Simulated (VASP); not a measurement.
# YZn (Pm-3m) in VASP: a series of runs

Runs on YZn. Level: r2SCAN. Tasks: relaxation of the atoms.

Program: VASP 6.6.1. These are calculated values, not measurements. Logs are shortened: lines on timing, memory, paths and dates and some standing lists are left out, and cuts for length are marked.

## Step 1: The cell of the first run

It takes space group Pm-3m (No. 221, cubic). The conventional cell has a = 3.540 Å, b = 3.540 Å, c = 3.540 Å, α = 90.00°, β = 90.00°, γ = 90.00°. Y (site symmetry m-3m) has 8 Zn at 3.07 Å and 6 Y at 3.54 Å within 4.0 Å. Within 4.0 Å of Zn (site symmetry m-3m) lie 8 Y at 3.07 Å and 6 Zn at 3.54 Å.

## Step 2: Relaxation of the atoms, r2SCAN

Input file POSCAR:

```
YZn
1.0
    3.5403703900      0.0000000000      0.0000000000
    0.0000000000      3.5403703900      0.0000000000
    0.0000000000      0.0000000000      3.5403703900
Y Zn
1 1
Direct
    0.0000000000      0.0000000000      0.0000000000
    0.5000000000      0.5000000000      0.5000000000
```

Input file INCAR.step1:

```
PREC = Accurate
ENCUT = 520
ISMEAR = -1
SIGMA = 0.1
LREAL = False
LASPH = True
NELM = 80
GGA = PE
ALGO = Normal
EDIFF = 1E-4
LWAVE = True
LCHARG = False
```

Input file INCAR.step2:

```
PREC = Accurate
ENCUT = 520
EDIFF = 1E-7
ISMEAR = -1
SIGMA = 0.1
LREAL = False
LASPH = True
NELM = 80
ALGO = Normal
ISIF = 2
LWAVE = False
LCHARG = False
METAGGA = R2SCAN
LMIXTAU = True
IBRION = 2
NSW = 50
EDIFFG = -0.01
ISTART = 1
```

Input file KPOINTS:

```
regular mesh
0
Gamma
  9 9 9
```

Potentials or basis: VASP PAW PBE potentials, release 64 (Y_sv, Zn).

On the command line:

```
> cat potpaw_PBE.64/Y_sv/POTCAR potpaw_PBE.64/Zn/POTCAR > POTCAR
> cp INCAR.step1 INCAR
> mpirun -np 1 vasp_std > vasp.out
> cp INCAR.step2 INCAR
> mpirun -np 1 vasp_std > vasp.out
```

OUTCAR:

```text
PREC = Accurate
   ENCUT = 520
   EDIFF = 1E-7
   ISMEAR = -1
   LREAL = False
   LASPH = True
   NELM = 80
   ISIF = 2
   METAGGA = R2SCAN
   IBRION = 2
   NSW = 50
   EDIFFG = -0.01
   ISTART = 1

 ion  position               nearest neighbor table
   1  0.000  0.000  0.000-   2 3.07   2 3.07   2 3.07   2 3.07   2 3.07   2 3.07   2 3.07   2 3.07

   2  0.500  0.500  0.500-   1 3.07   1 3.07   1 3.07   1 3.07   1 3.07   1 3.07   1 3.07   1 3.07

  LATTYP: Found a simple cubic cell.
 ALAT       =     3.5403703900

  Lattice vectors:

 A1 = (   3.5403703900,   0.0000000000,   0.0000000000)
 A2 = (   0.0000000000,   3.5403703900,   0.0000000000)
 A3 = (   0.0000000000,   0.0000000000,   3.5403703900)

Analysis of symmetry for initial positions (statically):
=====================================================================
 Subroutine PRICEL returns:
 Original cell was already a primitive cell.

 Routine SETGRP: Setting up the symmetry group for a
 simple cubic supercell.

 Subroutine GETGRP returns: Found 48 space group operations
 (whereof 48 operations were pure point group operations)
 out of a pool of 48 trial point group operations.

The static configuration has the point symmetry O_h .

Analysis of symmetry for dynamics (positions and initial velocities):
=====================================================================
 Subroutine PRICEL returns:
 Original cell was already a primitive cell.

 Routine SETGRP: Setting up the symmetry group for a
 simple cubic supercell.

 Subroutine GETGRP returns: Found 48 space group operations
 (whereof 48 operations were pure point group operations)
 out of a pool of 48 trial point group operations.

The dynamic configuration has the point symmetry O_h .

 Subroutine INISYM returns: Found 48 space group operations
 (whereof 48 operations are pure point group operations),
 and found     1 'primitive' translations

----------------------------------------------------------------------------------------

                                     Primitive cell

  volume of cell :      44.3758

  direct lattice vectors                    reciprocal lattice vectors
     3.540370390  0.000000000  0.000000000     0.282456322  0.000000000  0.000000000
     0.000000000  3.540370390  0.000000000     0.000000000  0.282456322  0.000000000
     0.000000000  0.000000000  3.540370390     0.000000000  0.000000000  0.282456322

  length of vectors
     3.540370390  3.540370390  3.540370390     0.282456322  0.282456322  0.282456322

  position of ions in fractional coordinates (direct lattice)
     0.000000000  0.000000000  0.000000000
     0.500000000  0.500000000  0.500000000

  ion indices of the primitive-cell ions
   primitive index   ion index
                 1           1
                 2           2

----------------------------------------------------------------------------------------

 KPOINTS: regular mesh

Automatic generation of k-mesh.
 Grid dimensions read from file:
 generate k-points for:    9    9    9

 Generating k-lattice:

  Cartesian coordinates                     Fractional coordinates (reciprocal lattice)
     0.031384036  0.000000000  0.000000000     0.111111111  0.000000000  0.000000000
     0.000000000  0.031384036  0.000000000     0.000000000  0.111111111  0.000000000
     0.000000000  0.000000000  0.031384036     0.000000000  0.000000000  0.111111111

  Length of vectors
     0.031384036  0.031384036  0.031384036

  Shift w.r.t. Gamma in fractional coordinates (k-lattice)
     0.000000000  0.000000000  0.000000000

 Subroutine IBZKPT returns following result:
 ===========================================

 Found     35 irreducible k-points:

 Following reciprocal coordinates:
            Coordinates               Weight
  0.000000  0.000000  0.000000      1.000000
  0.111111  0.000000  0.000000      6.000000
  0.222222  0.000000  0.000000      6.000000
  0.333333  0.000000  0.000000      6.000000
  0.444444  0.000000  0.000000      6.000000
  0.111111  0.111111  0.000000     12.000000
[... 16 lines left out ...]
  0.333333  0.333333  0.111111     24.000000
  0.444444  0.333333  0.111111     48.000000
 [... further k-points ...]
   k-points           NKPTS =     35   k-points in BZ     NKDIM =     35   number of bands    NBANDS=     15
   number of dos      NEDOS =    301   number of ions     NIONS =      2
   total plane-waves  NPLWV =  21952
   dimension x,y,z NGX =    28 NGY =   28 NGZ =   28
   dimension x,y,z NGXF=    56 NGYF=   56 NGZF=   56
   ions per type =               1   1
   NGX,Y,Z   is equivalent  to a cutoff of  13.15, 13.15, 13.15 a.u.
   NGXF,Y,Z  is equivalent  to a cutoff of  26.30, 26.30, 26.30 a.u.
 SYSTEM =  unknown system
   PREC   = accura    normal or accurate (medium, high low for compatibility)
   ISTART =      1    job   : 0-new  1-cont  2-samecut
   ICHARG =      0    charge: 1-file 2-atom 10-const
   ISPIN  =      1    spin polarized calculation?
   LNONCOLLINEAR =      F non collinear calculations
   LSORBIT =      F    spin-orbit coupling
   LASPH  =      T    aspherical Exc in radial PAW
   ENCUT  =  520.0 eV  38.22 Ry    6.18 a.u.   6.58  6.58  6.58*2*pi/ulx,y,z
   NELM   =     80;   NELMIN=  2; NELMDL=  0     # of ELM steps
   EDIFF  = 0.1E-06   stopping-criterion for ELM
   LREAL  =      F    real-space projection
   EDIFFG = -.1E-01   stopping-criterion for IOM
   NSW    =     50    number of steps for IOM
   IBRION =      2    ionic relax: 0-MD 1-quasi-New 2-CG
   NFREE  =      1    steps in history (QN), initial steepest desc. (CG)
   ISIF   =      2    stress and relaxation
   ISYM   =      2    0-nonsym 1-usesym 2-fastsym
   POTIM  = 0.5000    time-step for ionic-motion
   TEBEG  =    0.0;   TEEND  =   0.0 temperature during run
   PSTRESS=    0.0 pullay stress
   NELECT =      23.0000    total number of electrons
   NUPDOWN=      -1.0000    fix difference up-down
   EMIN   =  10.00;   EMAX   =-10.00  energy-range for DOS
   EFERMI =   0.00;   METHOD = LEGACY
   ISMEAR =    -1;   SIGMA  =   0.10  broadening in eV -4-tet -1-fermi 0-gaus
   EFERMI_NEDOS =   21; number of points for ismear=-14 and -15
   IALGO  =     38    algorithm
   IMIX   =      4    mixing-type and parameters
     AMIX     =   0.40;   BMIX     =  1.00
     AMIX_MAG =   1.60;   BMIX_MAG =  1.00
  volume/ion in A,a.u.               =      22.19       149.73
  Fermi-wavevector in a.u.,A,eV,Ry     =   1.315029  2.485045 23.528581  1.729302
  Thomas-Fermi vector in A             =   2.445241
   LORBIT       =      0    0 simple, 1 ext, 2 COOP (PROOUT), +10 PAW based schemes
   METAGGA = R2SCAN    functional components
   LHFCALC =     F    Hartree Fock is set to
   AEXX    =    0.0000 exact exchange contribution
   IVDW    =     0    specifies the selected vdW correction
   LEPSILON=     F    determine dielectric tensor
   LRPA    =     F    only Hartree local field effects (RPA)
 conjugate gradient relaxation of ions
 non-spin polarized calculation
  energy-cutoff  :      520.00
  volume of cell :       44.38
 maximum number of plane-waves:      1213
 NGX is ok and might be reduce to    28
   NGX = 13   NGY = 13   NGZ = 13

 number of electron      23.0000019 magnetization

 Free energy of the ion-electron system (eV)
  ---------------------------------------------------
  ext. energy  EPLUGINS =         0.00000000
  ---------------------------------------------------
  free energy    TOTEN  =       -30.01583289 eV

  energy without entropy =      -29.96327217  energy(sigma->0) =      -29.98955253

 E-fermi :   3.3374     XC(G=0): -11.2846

 val. band max:        3.3331172798   @ k =   0.1111   0.0000   0.0000
 cond. band min:       3.3411504666   @ k =   0.4444   0.3333   0.0000
 fundamental gap:      0.0080331868
 Fermi energy:         3.3374102651

 k-point     1 :       0.0000    0.0000    0.0000
  band No.  band energies     occupation
      1     -40.9106      2.00000
      2     -20.0972      2.00000
      3     -20.0972      2.00000
      4     -20.0972      2.00000
      5      -4.1725      2.00000
      6      -4.0979      2.00000
      7      -4.0979      2.00000
      8      -3.8631      2.00000
      9      -3.8631      2.00000
     10      -3.8631      2.00000
     11       3.4117      0.64475
     12       3.4117      0.64475
     13       8.0209      0.00000
     14       8.0209      0.00000
     15       8.0209      0.00000

 k-point     2 :       0.1111    0.0000    0.0000
  band No.  band energies     occupation
      1     -40.9073      2.00000
      2     -20.1434      2.00000
      3     -20.0932      2.00000
      4     -20.0932      2.00000
      5      -4.0894      2.00000
      6      -4.0766      2.00000
      7      -3.9744      2.00000
      8      -3.8675      2.00000
      9      -3.8675      2.00000
     10      -3.8606      2.00000
     11       3.3331      1.02146
     12       3.4648      0.43730
     13       6.9845      0.00000
     14       6.9845      0.00000
     15       7.8079      0.00000

 k-point     3 :       0.2222    0.0000    0.0000
  band No.  band energies     occupation
      1     -40.8990      2.00000
      2     -20.2583      2.00000
      3     -20.0832      2.00000
      4     -20.0832      2.00000
      5      -4.0677      2.00000
      6      -4.0184      2.00000
      7      -3.8783      2.00000
      8      -3.8783      2.00000
      9      -3.8543      2.00000
     10      -3.4077      2.00000
     11       2.7771      1.99265
     12       3.6086      0.12455
     13       6.0191      0.00000
     14       6.0191      0.00000
     15       7.4690      0.00000

 k-point     4 :       0.3333    0.0000    0.0000
  band No.  band energies     occupation
      1     -40.8895      2.00000
      2     -20.3857      2.00000
      3     -20.0718      2.00000
      4     -20.0718      2.00000
      5      -4.0430      2.00000
      6      -3.9552      2.00000
      7      -3.8904      2.00000
      8      -3.8904      2.00000
      9      -3.8470      2.00000
     10      -2.5227      2.00000
     11       1.5641      2.00000
     12       3.7921      0.02098
     13       5.3284      0.00000
     14       5.3284      0.00000
     15       8.1266      0.00000
[... 307 lines left out ...]
 k-point    22 :       0.4444    0.2222    0.1111
  band No.  band energies     occupation
      1     -40.8691      2.00000
      2     -20.4342      2.00000
      3     -20.2076      2.00000
      4     -20.0912      2.00000
      5      -3.9913      2.00000
      6      -3.9837      2.00000
      7      -3.9265      2.00000
      8      -3.9009      2.00000
      9      -3.8455      2.00000
     10      -1.1261      2.00000
     11       1.0511      2.00000
     12       3.6367      0.09549
     13       4.6325      0.00000
     14       5.6994      0.00000
     15       6.8641      0.00000

 k-point    23 :       0.3333    0.3333    0.1111
  band No.  band energies     occupation
      1     -40.8660      2.00000
      2     -20.3432      2.00000
      3     -20.3310      2.00000
      4     -20.0869      2.00000
      5      -4.0132      2.00000
      6      -3.9865      2.00000
      7      -3.9380      2.00000
      8      -3.9155      2.00000
      9      -3.8203      2.00000
     10      -1.3734      2.00000
     11       2.1976      1.99998
     12       2.9805      1.94520
     13       4.9093      0.00000
     14       5.7180      0.00000
     15       6.5859      0.00000

 k-point    24 :       0.4444    0.3333    0.1111
  band No.  band energies     occupation
      1     -40.8600      2.00000
      2     -20.4134      2.00000
      3     -20.3246      2.00000
      4     -20.0786      2.00000
      5      -4.0392      2.00000
      6      -3.9890      2.00000
      7      -3.9462      2.00000
      8      -3.9329      2.00000
      9      -3.7805      2.00000
     10      -0.9323      2.00000
     11       1.7931      2.00000
     12       3.0632      1.87893
     13       4.6850      0.00000
     14       6.1533      0.00000
     15       6.6286      0.00000

 [... further k-points ...]
[... 5 lines left out ...]
  --------------------------------------------------------------------------------------
  -------------------------------------------------------------------------------------
  Total        0.4020726      0.4020726      0.4020726      0.0000000     -0.0000000      0.0000000
  in kB       14.5167349     14.5167349     14.5167349      0.0000000     -0.0000000      0.0000000
  external PRESSURE =      14.5167349 kB  Pullay stress =       0.0000000 kB

 VOLUME and BASIS-vectors are now :
 -----------------------------------------------------------------------------
  energy-cutoff  :      520.00
  volume of cell :       44.38
      direct lattice vectors                 reciprocal lattice vectors
     3.540370390  0.000000000  0.000000000     0.282456322  0.000000000  0.000000000
     0.000000000  3.540370390  0.000000000     0.000000000  0.282456322  0.000000000
     0.000000000  0.000000000  3.540370390     0.000000000  0.000000000  0.282456322

 POSITION                                       TOTAL-FORCE (eV/Angst)
 -----------------------------------------------------------------------------------
      0.00000      0.00000      0.00000         0.000000      0.000000      0.000000
      1.77019      1.77019      1.77019         0.000000      0.000000      0.000000
 -----------------------------------------------------------------------------------
    total drift:                                0.000000      0.000000      0.000000

  FREE ENERGIE OF THE ION-ELECTRON SYSTEM (eV)
  ---------------------------------------------------
  free  energy   TOTEN  =       -30.0158328945 eV

  energy  without entropy=      -29.9632721660  energy(sigma->0) =      -29.98955253

 reached required accuracy - stopping structural energy minimisation
```

It took 1.7 min on 1 thread of Intel Xeon Platinum 8559C (Emerald Rapids), shared host; peak memory 0.2 GiB.

What came out:

```yaml
Free_energy: -30.0158 eV
Pressure_after_relaxing: 1.5 GPa
Band_gap_on_the_k_mesh: zero (an odd number of electrons rules out a gap without spin polarisation)
```

Final structure:
```
CELL_PARAMETERS angstrom
3.54037 0.00000 0.00000
0.00000 3.54037 0.00000
0.00000 0.00000 3.54037
ATOMIC_POSITIONS crystal
Y 0.00000 0.00000 0.00000
Zn 0.50000 0.50000 0.50000
```

Caveat: the relaxation stopped at its first step, so nothing moved; the PAW data sets were made with another functional, which shifts forces and pressure a little.

(Part 1 of 2 ends here.)
